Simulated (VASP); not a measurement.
# NbAs2: input slips in a phonon run and what they do

Some phonon runs on NbAs2 get a fault in the input on purpose. Which of them show, and how? The starting structure is a measured crystal structure from the Crystallography Open Database.

Program: VASP 6.6.1. Level of theory: Kohn-Sham DFT with plane waves and PAW; LDA. Results are calculated unless marked as measured.

The database entry behind the starting cell differs from later determinations by our own check (b about 0.4 % long), so it need not match the best structure at ambient conditions.

## Step 1: Starting point

The structure is monoclinic, space group C2/m (No. 12). The conventional cell has a = 9.368 Å, b = 3.396 Å, c = 7.799 Å, α = 90.00°, β = 119.42°, γ = 90.00°. Nb has 8 As at 2.66 to 2.74 Å nearest. As has 1 As at 2.44 Å and 3 Nb at 2.66 to 2.67 Å nearest. Nearest to As lie 5 Nb at 2.70 to 2.74 Å. Farther neighbours are not listed.

Structure file:

```xyz
6
Lattice="0.0000 -3.3960 0.0000 -4.6840 1.6980 0.0000 -0.8531 1.6980 -6.7933" Properties=species:S:1:pos:R:3 pbc="T T T"
Nb   -0.7217    0.0000   -1.3349
Nb   -4.8153    0.0000   -5.4584
As   -1.5643   -1.6980   -3.2064
As   -3.9728    1.6980   -3.5868
As   -3.3872    0.0000   -0.7364
As   -2.1499    0.0000   -6.0569
```

## Step 2: Reference modes

The cell comes from a relaxation at this level, not shown (104.48 Å³).

INCAR

```
SYSTEM = NbAs2
PREC = Accurate
ENCUT = 450
EDIFF = 1E-08
NELM = 100
ISMEAR = 0
SIGMA = 0.05
LREAL = .FALSE.
ALGO = Normal
GGA = CA
NBANDS = 29
LASPH = .TRUE.
LORBIT = 11
LWAVE = .FALSE.
LCHARG = .FALSE.
KPAR = 8
IBRION = 6
NFREE = 2
POTIM = 0.015
NSW = 1
ISIF = 2
```

POSCAR

```
NbAs2
1.0
    0.0000000000     -3.3448474355      0.0000000000
   -4.6412073640      1.6724237178     -0.0019061599
   -0.8480402069      1.6724237178     -6.7305058920
Nb As
2 4
Direct
    0.1568456899      0.1181105265      0.1955808534
    0.8431543101      0.8818894735      0.8044191466
    0.8587784896      0.2461421405      0.4714148387
    0.1412215104      0.7538578595      0.5285851613
    0.4053678924      0.7022421544      0.1084936305
    0.5946321076      0.2977578456      0.8915063695
```

KPOINTS

```
Automatic mesh
0
Gamma
10 10 10
0 0 0
```

The projector-augmented-wave data sets are Nb_sv and As (LDA family, release 64).

Launch:

```bash
$ mpirun -np 8 vasp_std
```

What it wrote:

```text
[banner, memory and clock lines left out]
running    8 mpi-ranks, on    1 nodes
 distrk:  each k-point on    1 cores,    8 groups
 distr:  one band on    1 cores,    1 groups

 POSCAR found type information on POSCAR NbAs
 POSCAR found :  2 types and       6 ions
|                                                                             |
|           W    W    AA    RRRRR   N    N  II  N    N   GGGG   !!!           |
|           W    W   A  A   R    R  NN   N  II  NN   N  G    G  !!!           |
|           W    W  A    A  R    R  N N  N  II  N N  N  G       !!!           |
|           W WW W  AAAAAA  RRRRR   N  N N  II  N  N N  G  GGG   !            |
|           WW  WW  A    A  R   R   N   NN  II  N   NN  G    G                |
|           W    W  A    A  R    R  N    N  II  N    N   GGGG   !!!           |
|                                                                             |
|     For optimal performance we recommend to set                             |
|       NCORE = 2 up to number-of-cores-per-socket                            |
|     NCORE specifies how many cores store one orbital (NPAR=cpu/NCORE).      |
|     This setting can greatly improve the performance of VASP for DFT.       |
|     The default, NCORE=1 might be grossly inefficient on modern             |
|     multi-core architectures or massively parallel machines. Do your        |
|     Unfortunately you need to use the default for GW and RPA                |
|     calculations (for HF NCORE is supported but not extensively tested      |
|     yet).                                                                   |
|                                                                             |

 LDA part: xc-table for (Slater(with rela. corr.)+CA(PZ))
 , standard interpolation
 POSCAR, INCAR and KPOINTS ok, starting setup
 FFT: planning ... GRIDC
 FFT: planning ... GRID_SOFT
 FFT: planning ... GRID
 WAVECAR not read
 entering main loop
       N       E                     dE             d eps       ncg     rms          rms(c)
DAV:   1     0.387045499697E+03    0.38705E+03   -0.21336E+04 16396   0.136E+03
DAV:   2    -0.144118000119E+02   -0.40146E+03   -0.38988E+03 22456   0.509E+02
DAV:   3    -0.468840684856E+02   -0.32472E+02   -0.31796E+02 27688   0.108E+02
DAV:   4    -0.493804300638E+02   -0.24964E+01   -0.24843E+01 26864   0.247E+01
DAV:   5    -0.494593378356E+02   -0.78908E-01   -0.78764E-01 26743   0.473E+00    0.120E+01
DAV:   6    -0.479756277785E+02    0.14837E+01   -0.10217E+01 27120   0.187E+01    0.430E+00
DAV:   7    -0.477600464732E+02    0.21558E+00   -0.15153E+00 29675   0.696E+00    0.297E+00
DAV:   8    -0.477105058307E+02    0.49541E-01   -0.18022E-01 24872   0.289E+00    0.685E-01
DAV:   9    -0.477095549672E+02    0.95086E-03   -0.25637E-02 30272   0.877E-01    0.341E-01
DAV:  10    -0.477091965649E+02    0.35840E-03   -0.40993E-03 26536   0.480E-01    0.789E-02
DAV:  11    -0.477091973720E+02   -0.80715E-06   -0.27537E-04 27771   0.128E-01    0.255E-02
DAV:  12    -0.477091969614E+02    0.41062E-06   -0.23221E-05 21856   0.320E-02    0.563E-03
DAV:  13    -0.477091972131E+02   -0.25168E-06   -0.44192E-06 23646   0.109E-02    0.224E-03
DAV:  14    -0.477091971311E+02    0.81940E-07   -0.82356E-07 27504   0.668E-03    0.145E-03
DAV:  15    -0.477091971332E+02   -0.20477E-08   -0.65813E-08 22496   0.157E-03
   1 F= -.47709197E+02 E0= -.47708759E+02  d E =-.877224E-03
[... from here on, the cycles between the ionic steps are left out ...]
   2 F= -.47707281E+02 E0= -.47706856E+02  d E =-.849967E-03
   3 F= -.47707266E+02 E0= -.47706827E+02  d E =-.877351E-03
   4 F= -.47707618E+02 E0= -.47707179E+02  d E =-.876321E-03
   5 F= -.47707618E+02 E0= -.47707180E+02  d E =-.876322E-03
   6 F= -.47706923E+02 E0= -.47706464E+02  d E =-.918274E-03
   7 F= -.47706938E+02 E0= -.47706524E+02  d E =-.828739E-03
   8 F= -.47707925E+02 E0= -.47707466E+02  d E =-.916224E-03
   9 F= -.47707904E+02 E0= -.47707477E+02  d E =-.854274E-03
  10 F= -.47708495E+02 E0= -.47708056E+02  d E =-.876332E-03
  11 F= -.47708495E+02 E0= -.47708057E+02  d E =-.876331E-03
  12 F= -.47707850E+02 E0= -.47707422E+02  d E =-.856136E-03
  13 F= -.47707809E+02 E0= -.47707362E+02  d E =-.895191E-03
  14 F= -.47707762E+02 E0= -.47707308E+02  d E =-.907682E-03
  15 F= -.47707754E+02 E0= -.47707331E+02  d E =-.846096E-03
  16 F= -.47708342E+02 E0= -.47707904E+02  d E =-.874446E-03
  17 F= -.47708341E+02 E0= -.47707904E+02  d E =-.874447E-03
  18 F= -.47708255E+02 E0= -.47707817E+02  d E =-.876315E-03
 Finite differences progress:
  Degree of freedom:   9/  9
  Displacement:        1/  2
  Total:              17/ 18
 bond charge predicted
       N       E                     dE             d eps       ncg     rms          rms(c)
DAV:   1    -0.477069112181E+02    0.13435E-02   -0.45094E-01 16396   0.252E+00    0.166E-01
DAV:   2    -0.477084037682E+02   -0.14926E-02   -0.20560E-02 23672   0.957E-01    0.104E-01
DAV:   3    -0.477082922348E+02    0.11153E-03   -0.16297E-03 26380   0.383E-01    0.592E-02
DAV:   4    -0.477082588776E+02    0.33357E-04   -0.18256E-04 22039   0.101E-01    0.334E-02
DAV:   5    -0.477082559057E+02    0.29720E-05   -0.41585E-05 22673   0.419E-02    0.104E-02
DAV:   6    -0.477082557921E+02    0.11351E-06   -0.49915E-06 27171   0.174E-02    0.345E-03
DAV:   7    -0.477082557239E+02    0.68281E-07   -0.68626E-07 23323   0.560E-03    0.122E-03
DAV:   8    -0.477082557127E+02    0.11186E-07   -0.13810E-07 23843   0.337E-03    0.527E-04
DAV:   9    -0.477082557135E+02   -0.84265E-09   -0.14994E-08 12453   0.124E-03
  19 F= -.47708256E+02 E0= -.47707815E+02  d E =-.882312E-03
 Finite differences progress:
  Degree of freedom:   9/  9
  Displacement:        2/  2
  Total:              18/ 18
```

Wall time 12 min (8 MPI ranks of AMD EPYC 9R45, shared host); peak memory 13 GiB.

Lines that name or quote the potential files are left out of all logs, and their timing lines are given in words.

(Continued in part 2 of 3.)

[Lines on the potential files, build, host, timing and source positions are cut from VASP's logs without a mark.]

[Logs are printed without paths, hosts, clocks, repeated set-up lines and the standing remarks that a program may print on its own settings, such as how far it seeks lower states.]

[Hosts, paths, dates, database ids (printed as entryN), source tags and the programs' standing remarks are cut or masked in the printed files.]
